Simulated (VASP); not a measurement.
# Lu2AlSi2 (Immm) in VASP: single point with PBEsol

Aim: the single point of Lu2AlSi2 with PBEsol.

Program: VASP 6.6.1. These are calculated values, not measurements. Logs are shortened: lines on timing, memory, paths and dates and some standing lists are left out, and cuts for length are marked.

**1. The cell of the first run**

Symmetry: Immm, No. 71, orthorhombic system. Conventional cell: a = 3.979 Å, b = 5.592 Å, c = 8.322 Å, α = 90.00°, β = 90.00°, γ = 90.00°. Within 3.8 Å of Lu (site symmetry mm2) lie 6 Si at 2.90 Å and 4 Al at 3.13 to 3.30 Å and 5 Lu at 3.49 to 3.50 Å. Within 3.4 Å of Al (site symmetry mmm) lie 4 Si at 2.56 Å and 8 Lu at 3.13 to 3.30 Å. Si (site symmetry m2m) has 1 Si at 2.37 Å and 2 Al at 2.56 Å and 6 Lu at 2.90 Å within 3.1 Å.

**2. Single point, PBEsol**

File INCAR:

```
SYSTEM = Lu2AlSi2
  ALGO = Fast
  EDIFF = 1E-6
  ENCUT = 520
  GGA = PS
  ISIF = 2
  ISMEAR = 0
  LASPH = .TRUE.
  LCHARG = .FALSE.
  LREAL = .FALSE.
  LWAVE = .FALSE.
  NBANDS = 38
  NELM = 60
  PREC = Accurate
  SIGMA = 0.05
```

File KPOINTS:

```
k-points
0
G
  10 10 10
  0 0 0
```

File POSCAR:

```
Lu2AlSi2
1.0
   -1.9895202239      2.7959592200      4.1610573986
    1.9895202239     -2.7959592200      4.1610573986
    1.9895202239      2.7959592200     -4.1610573986
Lu Al Si
2 1 2
Direct
    0.2896193795      0.7896193795      0.5000000000
    0.7103806205      0.2103806205      0.5000000000
    0.0000000000      0.0000000000      0.0000000000
    0.7115850760      0.5000000000      0.2115850760
    0.2884149240      0.5000000000      0.7884149240
```

Potentials or basis: VASP PAW PBE potentials, release 64 (Lu, Al, Si).

Run with:

```sh
> cat potpaw_PBE.64/Lu/POTCAR potpaw_PBE.64/Al/POTCAR potpaw_PBE.64/Si/POTCAR > POTCAR
> mpirun -np 1 vasp_std > vasp.out
```

OUTCAR:

```text
SYSTEM = Lu2AlSi2
   EDIFF = 1E-6
   ENCUT = 520
   GGA = PS
   ISIF = 2
   ISMEAR = 0
   LASPH = .TRUE.
   LREAL = .FALSE.
   NELM = 60
   PREC = Accurate

 ion  position               nearest neighbor table
   1  0.290  0.790  0.500-   5 2.90   4 2.90   4 2.90   4 2.90   5 2.90   5 2.90   3 3.13   3 3.13
                             3 3.30   3 3.30   2 3.49   2 3.49   2 3.49   2 3.49   2 3.50
   2  0.710  0.210  0.500-   5 2.90   4 2.90   4 2.90   5 2.90   4 2.90   5 2.90   3 3.13   3 3.13
                             3 3.30   3 3.30   1 3.49   1 3.49   1 3.49   1 3.49   1 3.50
   3  0.000  0.000  0.000-   5 2.56   4 2.56   5 2.56   4 2.56   2 3.13   1 3.13   1 3.13   2 3.13
                             1 3.30   2 3.30   2 3.30   1 3.30
   4  0.712  0.500  0.212-   5 2.37   3 2.56   3 2.56   1 2.90   2 2.90   1 2.90   2 2.90   2 2.90
                             1 2.90
   5  0.288  0.500  0.788-   4 2.37   3 2.56   3 2.56   1 2.90   2 2.90   2 2.90   1 2.90   2 2.90
                             1 2.90

  LATTYP: Found a body centered orthorhombic cell.
 ALAT       =     3.9790404478
 B/A-ratio  =     1.4053434524
 C/A-ratio  =     2.0914878616

  Lattice vectors:

 A1 = (  -1.9895202239,   2.7959592200,   4.1610573986)
 A2 = (   1.9895202239,  -2.7959592200,   4.1610573986)
 A3 = (   1.9895202239,   2.7959592200,  -4.1610573986)

Analysis of symmetry for initial positions (statically):
=====================================================================
 Subroutine PRICEL returns:
 Original cell was already a primitive cell.

 Routine SETGRP: Setting up the symmetry group for a
 body centered orthorhombic supercell.

 Subroutine GETGRP returns: Found  8 space group operations
 (whereof  8 operations were pure point group operations)
 out of a pool of  8 trial point group operations.

The static configuration has the point symmetry D_2h.

Analysis of symmetry for dynamics (positions and initial velocities):
=====================================================================
 Subroutine PRICEL returns:
 Original cell was already a primitive cell.

 Routine SETGRP: Setting up the symmetry group for a
 body centered orthorhombic supercell.

 Subroutine GETGRP returns: Found  8 space group operations
 (whereof  8 operations were pure point group operations)
 out of a pool of  8 trial point group operations.

The dynamic configuration has the point symmetry D_2h.

 Subroutine INISYM returns: Found  8 space group operations
 (whereof  8 operations are pure point group operations),
 and found     1 'primitive' translations

----------------------------------------------------------------------------------------

                                     Primitive cell

  volume of cell :      92.5855

  direct lattice vectors                    reciprocal lattice vectors
    -1.989520224  2.795959220  4.161057399     0.000000000  0.178829504  0.120161765
     1.989520224 -2.795959220  4.161057399     0.251316872  0.000000000  0.120161765
     1.989520224  2.795959220 -4.161057399     0.251316872  0.178829504  0.000000000

  length of vectors
     5.393512525  5.393512525  5.393512525     0.215450322  0.278566007  0.308447989

  position of ions in fractional coordinates (direct lattice)
     0.289619380  0.789619380  0.500000000
     0.710380620  0.210380620  0.500000000
     0.000000000  0.000000000  0.000000000
     0.711585076  0.500000000  0.211585076
     0.288414924  0.500000000  0.788414924

  ion indices of the primitive-cell ions
   primitive index   ion index
                 1           1
                 2           2
                 3           3
                 4           4
                 5           5

----------------------------------------------------------------------------------------

 KPOINTS: k-points

Automatic generation of k-mesh.
 Grid dimensions read from file:
 generate k-points for:   10   10   10

 Generating k-lattice:

  Cartesian coordinates                     Fractional coordinates (reciprocal lattice)
     0.000000000  0.017882950  0.012016176     0.100000000  0.000000000 -0.000000000
     0.025131687  0.000000000  0.012016176     0.000000000  0.100000000 -0.000000000
     0.025131687  0.017882950  0.000000000     0.000000000  0.000000000  0.100000000

  Length of vectors
     0.021545032  0.027856601  0.030844799

  Shift w.r.t. Gamma in fractional coordinates (k-lattice)
     0.000000000  0.000000000  0.000000000

 Subroutine IBZKPT returns following result:
 ===========================================

 Found    171 irreducible k-points:

 Following reciprocal coordinates:
            Coordinates               Weight
  0.000000  0.000000  0.000000      1.000000
  0.100000 -0.000000  0.000000      4.000000
  0.200000 -0.000000  0.000000      4.000000
  0.300000  0.000000  0.000000      4.000000
  0.400000 -0.000000  0.000000      4.000000
  0.500000  0.000000  0.000000      2.000000
[... 16 lines left out ...]
 -0.400000  0.200000 -0.000000      8.000000
 -0.300000  0.200000  0.000000      8.000000
 [... further k-points ...]
   k-points           NKPTS =    171   k-points in BZ     NKDIM =    171   number of bands    NBANDS=     38
   number of dos      NEDOS =    301   number of ions     NIONS =      5
   total plane-waves  NPLWV =  64000
   dimension x,y,z NGX =    40 NGY =   40 NGZ =   40
   dimension x,y,z NGXF=    80 NGYF=   80 NGZF=   80
   ions per type =               2   1   2
   NGX,Y,Z   is equivalent  to a cutoff of  12.33, 12.33, 12.33 a.u.
   NGXF,Y,Z  is equivalent  to a cutoff of  24.66, 24.66, 24.66 a.u.
 SYSTEM =  Lu2AlSi2
   PREC   = accura    normal or accurate (medium, high low for compatibility)
   ISTART =      0    job   : 0-new  1-cont  2-samecut
   ICHARG =      2    charge: 1-file 2-atom 10-const
   ISPIN  =      1    spin polarized calculation?
   LNONCOLLINEAR =      F non collinear calculations
   LSORBIT =      F    spin-orbit coupling
   LASPH  =      T    aspherical Exc in radial PAW
   ENCUT  =  520.0 eV  38.22 Ry    6.18 a.u.  10.03 10.03 10.03*2*pi/ulx,y,z
   NELM   =     60;   NELMIN=  2; NELMDL= -5     # of ELM steps
   EDIFF  = 0.1E-05   stopping-criterion for ELM
   LREAL  =      F    real-space projection
   EDIFFG = 0.1E-04   stopping-criterion for IOM
   NSW    =      0    number of steps for IOM
   IBRION =     -1    ionic relax: 0-MD 1-quasi-New 2-CG
   NFREE  =      0    steps in history (QN), initial steepest desc. (CG)
   ISIF   =      2    stress and relaxation
   ISYM   =      2    0-nonsym 1-usesym 2-fastsym
   POTIM  = 0.5000    time-step for ionic-motion
   TEBEG  =    0.0;   TEEND  =   0.0 temperature during run
   PSTRESS=    0.0 pullay stress
   NELECT =      61.0000    total number of electrons
   NUPDOWN=      -1.0000    fix difference up-down
   EMIN   =  10.00;   EMAX   =-10.00  energy-range for DOS
   EFERMI =   0.00;   METHOD = LEGACY
   ISMEAR =     0;   SIGMA  =   0.05  broadening in eV -4-tet -1-fermi 0-gaus
   EFERMI_NEDOS =   21; number of points for ismear=-14 and -15
   IALGO  =     68    algorithm
   IMIX   =      4    mixing-type and parameters
     AMIX     =   0.40;   BMIX     =  1.00
     AMIX_MAG =   1.60;   BMIX_MAG =  1.00
  volume/ion in A,a.u.               =      18.52       124.96
  Fermi-wavevector in a.u.,A,eV,Ry     =   1.424526  2.691964 27.609966  2.029275
  Thomas-Fermi vector in A             =   2.545008
   LORBIT       =      0    0 simple, 1 ext, 2 COOP (PROOUT), +10 PAW based schemes
   GGA     = PS    functional components
   LHFCALC =     F    Hartree Fock is set to
   AEXX    =    0.0000 exact exchange contribution
   IVDW    =     0    specifies the selected vdW correction
   LEPSILON=     F    determine dielectric tensor
   LRPA    =     F    only Hartree local field effects (RPA)
 non-spin polarized calculation
 RMM-DIIS sequential band-by-band and
 Gauss-broadening in eV      SIGMA  =   0.05
  energy-cutoff  :      520.00
  volume of cell :       92.59
 maximum number of plane-waves:      2520
   NGX = 21   NGY = 21   NGZ = 21

 number of electron      60.9999999 magnetization

 Free energy of the ion-electron system (eV)
  ---------------------------------------------------
  ext. energy  EPLUGINS =         0.00000000
  ---------------------------------------------------
  free energy    TOTEN  =       -29.20136364 eV

  energy without entropy =      -29.19845617  energy(sigma->0) =      -29.19990990

 E-fermi :   5.5920     XC(G=0): -11.3483

 val. band max:        5.5871985605   @ k =   0.3000   0.0000   0.0000
 cond. band min:       5.5934210854   @ k =   0.2000   0.4000   0.1000
 fundamental gap:      0.0062225250
 Fermi energy:         5.5920465979

 k-point     1 :       0.0000    0.0000    0.0000
  band No.  band energies     occupation
      1     -49.9078      2.00000
      2     -49.8859      2.00000
      3     -20.7426      2.00000
      4     -20.6923      2.00000
      5     -20.6247      2.00000
      6     -20.5967      2.00000
[... 30 lines left out ...]
     37      10.0930      0.00000
     38      10.5962      0.00000

 k-point     2 :       0.1000   -0.0000    0.0000
  band No.  band energies     occupation
      1     -49.9073      2.00000
      2     -49.8864      2.00000
      3     -20.7373      2.00000
      4     -20.6952      2.00000
      5     -20.6222      2.00000
      6     -20.5943      2.00000
[... 30 lines left out ...]
     37      10.4605      0.00000
     38      10.6531      0.00000

 k-point     3 :       0.2000   -0.0000    0.0000
  band No.  band energies     occupation
      1     -49.9058      2.00000
      2     -49.8879      2.00000
      3     -20.7237      2.00000
      4     -20.7001      2.00000
      5     -20.6148      2.00000
      6     -20.5886      2.00000
[... 30 lines left out ...]
     37      10.4524      0.00000
     38      10.9496      0.00000

 k-point     4 :       0.3000    0.0000    0.0000
  band No.  band energies     occupation
      1     -49.9036      2.00000
      2     -49.8902      2.00000
      3     -20.7186      2.00000
      4     -20.6889      2.00000
      5     -20.6034      2.00000
      6     -20.5831      2.00000
[... 30 lines left out ...]
     37      10.3568      0.00000
     38      10.4679      0.00000
[... 703 lines left out ...]
      4     -20.6790      2.00000
      5     -20.6696      2.00000
      6     -20.5812      2.00000
[... 30 lines left out ...]
     37       9.9853      0.00000
     38      10.4332      0.00000

 k-point    23 :      -0.4000    0.2000   -0.0000
  band No.  band energies     occupation
      1     -49.9006      2.00000
      2     -49.8922      2.00000
      3     -20.7184      2.00000
      4     -20.6935      2.00000
      5     -20.6480      2.00000
      6     -20.5892      2.00000
[... 30 lines left out ...]
     37       9.6618      0.00000
     38      10.3684      0.00000

 k-point    24 :      -0.3000    0.2000    0.0000
  band No.  band energies     occupation
      1     -49.9027      2.00000
      2     -49.8901      2.00000
      3     -20.7106      2.00000
      4     -20.7060      2.00000
      5     -20.6189      2.00000
      6     -20.6019      2.00000
[... 30 lines left out ...]
     37       9.7757      0.00000
     38      10.4230      0.00000

 [... further k-points ...]
[... 5 lines left out ...]
  --------------------------------------------------------------------------------------
  -------------------------------------------------------------------------------------
  Total        0.0596664      0.0268059      0.1103363     -0.0000000      0.0000000      0.0000000
  in kB        1.0325183      0.4638722      1.9093518     -0.0000000      0.0000000      0.0000000
  external PRESSURE =       1.1352474 kB  Pullay stress =       0.0000000 kB

 VOLUME and BASIS-vectors are now :
 -----------------------------------------------------------------------------
  energy-cutoff  :      520.00
  volume of cell :       92.59
      direct lattice vectors                 reciprocal lattice vectors
    -1.989520224  2.795959220  4.161057399     0.000000000  0.178829504  0.120161765
     1.989520224 -2.795959220  4.161057399     0.251316872  0.000000000  0.120161765
     1.989520224  2.795959220 -4.161057399     0.251316872  0.178829504  0.000000000

 POSITION                                       TOTAL-FORCE (eV/Angst)
 -----------------------------------------------------------------------------------
      1.98952      0.00000      2.41025        -0.000000      0.000000     -0.004076
      0.00000      2.79596      1.75081         0.000000     -0.000000      0.004076
      0.00000      0.00000      0.00000        -0.000000     -0.000000     -0.000000
      0.00000      1.18317      4.16106        -0.000000      0.003896      0.000000
      1.98952      1.61279      0.00000         0.000000     -0.003896      0.000000
 -----------------------------------------------------------------------------------
    total drift:                               -0.000000     -0.000000      0.000000

  FREE ENERGIE OF THE ION-ELECTRON SYSTEM (eV)
  ---------------------------------------------------
  free  energy   TOTEN  =       -29.2013636363 eV

  energy  without entropy=      -29.1984561706  energy(sigma->0) =      -29.19990990
```

It took 30 min on 1 thread of AMD EPYC 9R14 (Zen 4), shared host; peak memory 0.63 GiB.

What came out:

- Free energy: -29.2014 eV
- Pressure: 0.1 GPa
- Largest force: 0.004 eV/Å
- Band gap on the k mesh: zero (an odd number of electrons rules out a gap without spin polarisation)

Forces on the atoms (eV/Å):
```
Lu   0.000  0.000 -0.004
Lu   0.000  0.000  0.004
Al   0.000  0.000  0.000
Si   0.000  0.004  0.000
Si   0.000 -0.004  0.000
```

Levels at points of the mesh, in eV from the Fermi level:
```csv
k point,band 27,band 28,band 29,band 30,band 31,band 32,band 33,band 34,band 35,band 36
"(0.00, 0.00, 0.00)",-2.48,-1.56,-1.29,-0.74,-0.63,1.43,3.36,3.38,3.72,3.87
"(0.50, 0.00, 0.00)",-2.13,-1.65,-1.50,-0.19,-0.07,0.20,1.99,2.77,2.79,3.29
"(0.00, 0.50, 0.00)",-3.02,-2.58,-1.87,-1.23,-1.21,2.04,3.04,3.44,4.28,4.46
"(0.50, 0.50, 0.00)",-2.53,-2.13,-0.92,-0.87,-0.58,1.87,1.93,2.81,3.85,4.21
"(0.50, 0.50, 0.50)",-1.81,-1.49,-0.92,0.95,1.24,1.33,1.71,2.09,2.28,3.30
```

Caveat: the PAW data sets were made with another functional, which shifts forces and pressure a little; spin-orbit coupling is left out, which moves the levels of the heavy elements.
